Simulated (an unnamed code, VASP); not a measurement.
**Cross-check of GdZn between VASP and the unnamed code**

Aim: how closely do two programs agree when they are given the same cell, functional and k mesh? The cell comes out of the VASP series on this material, whose earlier steps may have relaxed, scaled or displaced it; both programs get it as it stands.

Main program and level: unnamed code; plane waves, with VASP 6.6.1 beside it; relaxation of cell and atoms at LDA, DFT+U.

**1. Set-up**

The structure is cubic, space group Pm-3m (No. 221). The conventional cell has a = 3.501 Å, b = 3.501 Å, c = 3.501 Å, α = 90.00°, β = 90.00°, γ = 90.00°. Gd has 8 Zn at 3.03 Å nearest. Zn has 8 Gd at 3.03 Å nearest. Farther neighbours are not listed.

**2. The unnamed code: relaxation of cell and atoms, LDA, DFT+U**

The unnamed code runs on its default PAW (the set named soft_2) files.

The relaxed volume is the usual yardstick between codes: its relative difference is about their pressure difference at one cell divided by the bulk modulus.

The input, input.yaml:

```yaml
crystal:
  lattice:
    - [3.5014447003, 0.0, 0.0]
    - [0.0, 3.5014447003, 0.0]
    - [0.0, 0.0, 3.5014447003]
  atoms:
    - { symbol: Gd, position: [0.0, 0.0, 0.0], spin: 7.0 }
    - { symbol: Zn, position: [0.5, 0.5, 0.5] }
hamiltonian:
  xc: lda
  pseudopotentials: { kind: paw }
  hubbard: { sites: [{ species: Gd, l: f, u_eff: 6.0 }] }
magnetization:
  spin_polarized: true
kpoints:
  mp_grid: { grid: [12, 12, 12] }
scf:
  occupations: { method: methfessel_paxton, width: 0.15 }
relax:
  f_tol: 0.01
  max_steps: 60
  cell: { stress_tol: 0.05 }
output:
  forces: true
  stress: true
```

On the command line:

```sh
> dft run input.yaml --threads 4 --pin off --max-ram 9216MiB --backend cpu --events-out ev --progress --plain --runs-dir out
```

Numbers of over 12 decimals in the logs are rounded to 6 here.

The log of the run:

```text
Gd: projections on atomic orbitals take those of the free atom [Kr 4d10] 4f7 5s2 5p6 5d1 6s2, of charge +0.00 (hamiltonian.pseudopotentials.projection_atoms); the dataset's partial waves leave at most 2.5e-4 of an orbital's norm unspanned inside its sphere
Zn: projections on atomic orbitals take those of the free atom [Ar] 3d10 4s2, of charge +0.00 (hamiltonian.pseudopotentials.projection_atoms); the dataset's partial waves leave at most 6.8e-7 of an orbital's norm unspanned inside its sphere
Engine: dft, aarch64-unknown-linux-gnu
Pseudopotentials: kind: paw
Pseudopotential: Gd, paw, valence charge 18, recommended cutoff 420 eV (normal), Gd.paw
Pseudopotential: Zn, paw, valence charge 12, recommended cutoff 420 eV (normal), Zn.paw
Functional definition: SPW92
  exchange = slater_x
  correlation = pw_c
Crystal: 2 atoms, lattice volume = 42.928 Å³
Basis set: ecut = 420 eV, 847 PW (Γ)
Bands: 23, of which v1, the nominal top of the filled ones, is band 15 counted from 1 (14 counted from 0)
Symmetry: 48 space group operations
Space group: Pm-3m (ITA 221), of the structure as read, at distance tolerance 3.5e-5 Å
Magnetic group: BNS 221.92 (UNI 1594), of the structure as read, at distance tolerance 3.5e-5 Å
k-points: 84 of 1728
Non-local potential: Gd, projectors of the file, l = 0: 3, l = 1: 2, l = 2: 2, l = 3: 3
Non-local potential: Zn, projectors of the file, l = 0: 2, l = 1: 2, l = 2: 3, l = 3: 1
PAW form: soft (Blöchl's): semilocal exchange-correlation on the pseudo side does not see the compensation charge
PAW frozen core: Gd, regenerated for the run's functional, and the local potential with it (the file was generated under x = pbe(κ = 0.804, μ = 0.219515), c = pbe(β = 0.066725))
PAW frozen core: Zn, regenerated for the run's functional, and the local potential with it (the file was generated under x = pbe(κ = 0.804, μ = 0.219515), c = pbe(β = 0.066725))
PAW one-centre angular grid: Gd, 590 points (default); XC on 64 Gauss nodes
PAW one-centre angular grid: Zn, 590 points (default); XC on 64 Gauss nodes
Initial density: superposition of atomic densities (chi_scale 0.1, normalization cell)
Starting moments: Σ|m| = 7 μB on 1 of 2 sites
Initial wavefunctions: pseudopotential atomic-orbital guess
Functional: x = slater, c = lda
SCF iter   1: F=—  HF=-12372.903256 eV  |F-HF|=—  |Δ(HF+E_count)|=         —  Δρ=5.29e-2 (↑2.79e-2 ↓5.29e-2)  dr2=1.40e0  dr2_m=2.92e-1  M=7.415 μB ∫|m|=7.417 μB  β_m=0.30  ethr=3.10e-3  ⟨swp⟩=5.2  Hψ=16863  notcnv=0
Mixer restart at iter 1: flushing history
preconditioner: auto → Kerker (q_TF=auto, 2.570 Å⁻¹)  [metal: Δε(μ)=0.012 eV  Ē_g=11.552 eV  σ=0.150 eV  W_gap=0.05  n_scr=18 (ndim 8)  ℏωp=30.0 eV  f_vac=0.000  D(μ)=1.90/eV (n_scr^D=18)]
spin=Collinear: Kerker preconditioning applied to the charge; magnetization (m = ρ↑ − ρ↓) channel mixes plain (no charge-response kernel on spin).
SCF iter   2: F=—  HF=-12373.066767 eV  |F-HF|=—  |Δ(HF+E_count)|=   1.64e-1  Δρ=3.80e-2 (↑1.36e-2 ↓3.80e-2)  dr2=4.78e-1  dr2_m=2.03e-1  M=7.475 μB ∫|m|=7.476 μB  β_m=0.55  ethr=3.10e-3  ⟨swp⟩=2.3  Hψ=8381  notcnv=0  defer=109
SCF iter   3: F=—  HF=-12373.629663 eV  |F-HF|=—  |Δ(HF+E_count)|=   5.63e-1  Δρ=1.94e-2 (↑1.18e-2 ↓1.94e-2)  dr2=2.35e-1  dr2_m=3.59e-2  M=7.582 μB ∫|m|=7.583 μB  β_m=0.60  ethr=1.59e-3  ⟨swp⟩=2.4  Hψ=8347  notcnv=0  defer=125
SCF iter   4: F=—  HF=-12373.609237 eV  |F-HF|=—  |Δ(HF+E_count)|=   2.04e-2  Δρ=5.00e-3 (↑4.49e-3 ↓5.00e-3)  dr2=9.07e-3  dr2_m=4.68e-3  M=7.617 μB ∫|m|=7.619 μB  β_m=0.59  ethr=7.83e-4  ⟨swp⟩=2.1  Hψ=7020  notcnv=0  defer=125
SCF iter   5: F=—  HF=-12373.631836 eV  |F-HF|=—  |Δ(HF+E_count)|=   2.26e-2  Δρ=1.61e-3 (↑1.55e-3 ↓1.61e-3)  dr2=2.93e-3  dr2_m=1.63e-5  M=7.613 μB ∫|m|=7.615 μB  β_m=0.80  ethr=3.02e-5  ⟨swp⟩=2.6  Hψ=6638  notcnv=0  defer=125
SCF iter   6: F=—  HF=-12373.632473 eV  |F-HF|=—  |Δ(HF+E_count)|=   6.37e-4  Δρ=3.52e-4 (↑3.52e-4 ↓3.35e-4)  dr2=1.14e-4  dr2_m=6.02e-6  M=7.617 μB ∫|m|=7.619 μB  β_m=0.90  ethr=9.78e-6  ⟨swp⟩=2.0  Hψ=7172  notcnv=0  defer=125
SCF iter   7: F=—  HF=-12373.632465 eV  |F-HF|=—  |Δ(HF+E_count)|=   8.39e-6  Δρ=1.28e-4 (↑5.68e-5 ↓1.28e-4)  dr2=9.89e-6  dr2_m=1.10e-6  M=7.618 μB ∫|m|=7.620 μB  β_m=0.92  ethr=3.79e-7  ⟨swp⟩=2.0  Hψ=6324  notcnv=0  defer=125
SCF iter   8: F=—  HF=-12373.624572 eV  |F-HF|=—  |Δ(HF+E_count)|=         —  Δρ=1.40e-4 (↑1.40e-4 ↓1.28e-4)  dr2=6.53e-6  dr2_m=5.66e-6  M=7.627 μB ∫|m|=7.628 μB  β_m=0.92  ethr=3.30e-8  ⟨swp⟩=2.0  Hψ=6378  notcnv=0  defer=125
Mixer restart at iter 8: flushing history
iteration 8: the input's own smearing fills from here on; a Gaussian of 0.15 eV has filled iterations ahead of it
SCF iter   9: F=—  HF=-12373.624582 eV  |F-HF|=—  |Δ(HF+E_count)|=   9.84e-6  S|Δr|=    0.00e0  Δρ=6.24e-5 (↑6.11e-5 ↓6.24e-5)  dr2=2.40e-6  dr2_m=3.47e-7  M=7.628 μB ∫|m|=7.630 μB  β_m=0.92  ethr=2.18e-8  ⟨swp⟩=2.0  Hψ=5670  notcnv=0  defer=125
SCF iter  10: F=—  HF=-12373.624583 eV  |F-HF|=—  |Δ(HF+E_count)|=   1.21e-6  S|Δr|=    0.00e0  Δρ=5.71e-5 (↑5.71e-5 ↓5.03e-5)  dr2=3.17e-6  dr2_m=5.63e-8  M=7.629 μB ∫|m|=7.630 μB  β_m=0.72  ethr=8.01e-9  ⟨swp⟩=2.5  Hψ=5919  notcnv=0  defer=125
[...]
Occupation matrices written to <dir>
--- The result so far, ahead of a search for a lower minimum behind the relaxation; the run's own can be another ---
--- Relaxed structure (3 steps of the walk, 3 accepted, 1 SCFs on fresh bases) ---
  F+E_penalty+E_count = -12373.62490375 eV   max|allowed force component| = 2.892e-30 eV/Å   (the final SCF, on the basis selected at the relaxed cell)
  cell:  # Å, volume = 42.6823 Å³
    - [3.494750, 0, 0]
    - [0, 3.494750, 0]
    - [0, 0, 3.494750]
  atoms:
    - { symbol: Gd, position: [0, 0, 0] }
    - { symbol: Zn, position: [0.5, 0.5, 0.5] }
--- Search for a lower minimum behind the relaxation: the rows below count on from the relaxation's ---
SCF iter   1: F=—  HF=-12372.907512 eV  |F-HF|=—  |Δ(HF+E_count)|=         —  Δρ=5.32e-2 (↑2.81e-2 ↓5.32e-2)  dr2=1.41e0  dr2_m=2.91e-1  M=7.416 μB ∫|m|=7.417 μB  β_m=0.30  ethr=3.10e-3  ⟨swp⟩=5.1  Hψ=16879  notcnv=0
Mixer restart at iter 1: flushing history
preconditioner: auto → Kerker (q_TF=auto, 2.573 Å⁻¹)  [metal: Δε(μ)=0.012 eV  Ē_g=11.563 eV  σ=0.150 eV  W_gap=0.05  n_scr=18 (ndim 8)  ℏωp=30.1 eV  f_vac=0.000  D(μ)=1.88/eV (n_scr^D=18)]
spin=Collinear: Kerker preconditioning applied to the charge; magnetization (m = ρ↑ − ρ↓) channel mixes plain (no charge-response kernel on spin).
SCF iter   2: F=—  HF=-12373.068784 eV  |F-HF|=—  |Δ(HF+E_count)|=   1.61e-1  Δρ=3.81e-2 (↑1.36e-2 ↓3.81e-2)  dr2=4.79e-1  dr2_m=2.03e-1  M=7.475 μB ∫|m|=7.476 μB  β_m=0.55  ethr=3.10e-3  ⟨swp⟩=2.3  Hψ=8359  notcnv=0  defer=109
SCF iter   3: F=—  HF=-12373.627230 eV  |F-HF|=—  |Δ(HF+E_count)|=   5.58e-1  Δρ=1.95e-2 (↑1.18e-2 ↓1.95e-2)  dr2=2.35e-1  dr2_m=3.65e-2  M=7.579 μB ∫|m|=7.581 μB  β_m=0.60  ethr=1.60e-3  ⟨swp⟩=2.5  Hψ=8355  notcnv=0  defer=125
SCF iter   4: F=—  HF=-12373.609864 eV  |F-HF|=—  |Δ(HF+E_count)|=   1.74e-2  Δρ=4.91e-3 (↑4.50e-3 ↓4.91e-3)  dr2=9.12e-3  dr2_m=4.50e-3  M=7.615 μB ∫|m|=7.616 μB  β_m=0.59  ethr=7.82e-4  ⟨swp⟩=2.1  Hψ=7040  notcnv=0  defer=125
SCF iter   5: F=—  HF=-12373.632088 eV  |F-HF|=—  |Δ(HF+E_count)|=   2.22e-2  Δρ=1.62e-3 (↑1.57e-3 ↓1.62e-3)  dr2=2.90e-3  dr2_m=1.51e-5  M=7.611 μB ∫|m|=7.613 μB  β_m=0.80  ethr=3.04e-5  ⟨swp⟩=2.6  Hψ=6669  notcnv=0  defer=125
SCF iter   6: F=—  HF=-12373.632785 eV  |F-HF|=—  |Δ(HF+E_count)|=   6.97e-4  Δρ=3.57e-4 (↑3.55e-4 ↓3.57e-4)  dr2=1.23e-4  dr2_m=1.01e-5  M=7.614 μB ∫|m|=7.616 μB  β_m=0.90  ethr=9.65e-6  ⟨swp⟩=2.0  Hψ=7166  notcnv=0  defer=125
SCF iter   7: F=—  HF=-12373.632775 eV  |F-HF|=—  |Δ(HF+E_count)|=   1.01e-5  Δρ=1.72e-4 (↑5.79e-5 ↓1.72e-4)  dr2=1.61e-5  dr2_m=2.01e-6  M=7.616 μB ∫|m|=7.618 μB  β_m=0.81  ethr=4.09e-7  ⟨swp⟩=2.1  Hψ=6402  notcnv=0  defer=125
SCF iter   8: F=—  HF=-12373.624895 eV  |F-HF|=—  |Δ(HF+E_count)|=         —  Δρ=1.36e-4 (↑1.36e-4 ↓1.33e-4)  dr2=7.54e-6  dr2_m=5.46e-6  M=7.624 μB ∫|m|=7.626 μB  β_m=0.81  ethr=5.36e-8  ⟨swp⟩=2.0  Hψ=6257  notcnv=0  defer=125
Mixer restart at iter 8: flushing history
iteration 8: the input's own smearing fills from here on; a Gaussian of 0.15 eV has filled iterations ahead of it
SCF iter   9: F=—  HF=-12373.624903 eV  |F-HF|=—  |Δ(HF+E_count)|=   8.53e-6  S|Δr|=    0.00e0  Δρ=6.51e-5 (↑6.51e-5 ↓5.27e-5)  dr2=1.78e-6  dr2_m=6.58e-7  M=7.626 μB ∫|m|=7.628 μB  β_m=0.88  ethr=2.51e-8  ⟨swp⟩=2.0  Hψ=5577  notcnv=0  defer=125
SCF iter  10: F=—  HF=-12373.624905 eV  |F-HF|=—  |Δ(HF+E_count)|=   1.78e-6  S|Δr|=    0.00e0  Δρ=5.11e-5 (↑5.11e-5 ↓4.57e-5)  dr2=2.80e-6  dr2_m=6.73e-8  M=7.626 μB ∫|m|=7.628 μB  β_m=0.71  ethr=5.92e-9  ⟨swp⟩=2.2  Hψ=5956  notcnv=0  defer=125
SCF iter  11: F=-12373.624904 eV  HF=-12373.624904 eV  |F-HF|=3.50e-8  |Δ(HF+E_count)|=   1.32e-6  S|Δr|=    0.00e0  Δρ=9.89e-6 (↑6.22e-6 ↓9.89e-6)  dr2=7.81e-8  dr2_m=7.65e-9  M=7.627 μB ∫|m|=7.628 μB  ethr=3.33e-10  ⟨swp⟩=2.1  Hψ=11372  notcnv=0
SCF 1 converged in 11 iterations: F = -12373.624904 eV  dr2 = 7.81e-8
SCF converged after 6 iterations
Stability not checked: this state was not tested for a lower state beside it, because cold or Methfessel-Paxton smearing, or corrected tetrahedra, fill the levels in a way that the test cannot read (fill_not_monotonic; see scf.lower_state_search)
Magnetization: 7.6267 μB (18.8133 up, 11.1867 down)
Absolute magnetization: 7.6305 μB (∫|ρ↑−ρ↓|, with the PAW one-centre terms)
Spin contamination: 0.0118 ħ² per cell (⟨S²⟩ above its minimum at these occupations)
Per-site moments (μB) at R_I (Å): [(7.251089, 1.248449), (0.047863, 1.248449)]
Free energy (F): -12373.624904 eV
Harris-Foulkes:  -12373.624904 eV  (|F-HF|=5.46e-12)
Internal energy: -12373.625323 eV  (E = F + TS)
E sigma→0 (E₀):  -12373.625008 eV
Entropy (-TS):   0.000419 eV (0.209 meV/atom)
Fermi energy:    13.178494 eV
--- Per-component energies (eV) ---
  E_band       = 40.461668
  E_kinetic    = 540.207611
  E_local      = -3434.345503  (includes V_loc(G=0)·N_el)
  E_nonlocal   = 902.657070
  E_hartree    = 1429.265151
  E_xc         = -370.096180
  E_vxc        = -310.016412  (∫ρ·V_xc dr)
  E_hubbard    = 0.059670  (on-site DFT+U / exact-exchange correction)
  E_vhub       = -20.916337  (the Hubbard potential's part of the band-sum identity)
  E_paw        = -7994.862389  (= ΣΔE_a)
  E_vpaw       = -495.654564  (= ΣTr[D̂ρ^β])
  E_aug_tail   = -0.000358  (compensation charges beyond the density's cutoff)
  E_ewald      = -3449.346569
  E_core_change = 2.836174  (= ΣΔE_core)
  E_smearing   = 0.000419  (= −TS)
  E_closure    = 0.000000  (closes the sum)
  Σ components = -12373.624904   (vs F -12373.624904, Δ=0.00e0)
--- Forces (eV/Å), atoms counted from 1 ---
  atom   1  Gd     0.00000000    -0.00000000    -0.00000000
  atom   2  Zn    -0.00000000     0.00000000     0.00000000
  max |Σ_I F_I| component: 1.45e-30 eV/Å
--- Stress (GPa, compression-positive) ---
       -0.004020       0.000000      -0.000000
        0.000000      -0.004020       0.000000
       -0.000000       0.000000      -0.004020
  P = ⅓ Tr σ = -0.0040 GPa (-0.040 kbar)
--- Relaxed structure (3 steps of the walk, 3 accepted, 1 SCFs on fresh bases) ---
  F+E_penalty+E_count = -12373.62490375 eV   max|allowed force component| = 2.892e-30 eV/Å   (the final SCF, on the basis selected at the relaxed cell)
  cell:  # Å, volume = 42.6823 Å³
    - [3.494750, 0, 0]
    - [0, 3.494750, 0]
    - [0, 0, 3.494750]
  atoms:
    - { symbol: Gd, position: [0, 0, 0] }
    - { symbol: Zn, position: [0.5, 0.5, 0.5] }
```

It took 11 s on 4 threads of Arm Neoverse V2, shared host; peak memory 0.54 GiB; 39 s of CPU time.

(Continued in part 2 of 2.)

[Lines on the potential files, build, host, timing and source positions are cut from VASP's logs without a mark.]

[Logs are printed without paths, hosts, clocks, repeated set-up lines and the standing remarks that a program may print on its own settings, such as how far it seeks lower states.]

[Hosts, paths, dates, database ids (printed as entryN), source tags and the programs' standing remarks are cut or masked in the printed files.]
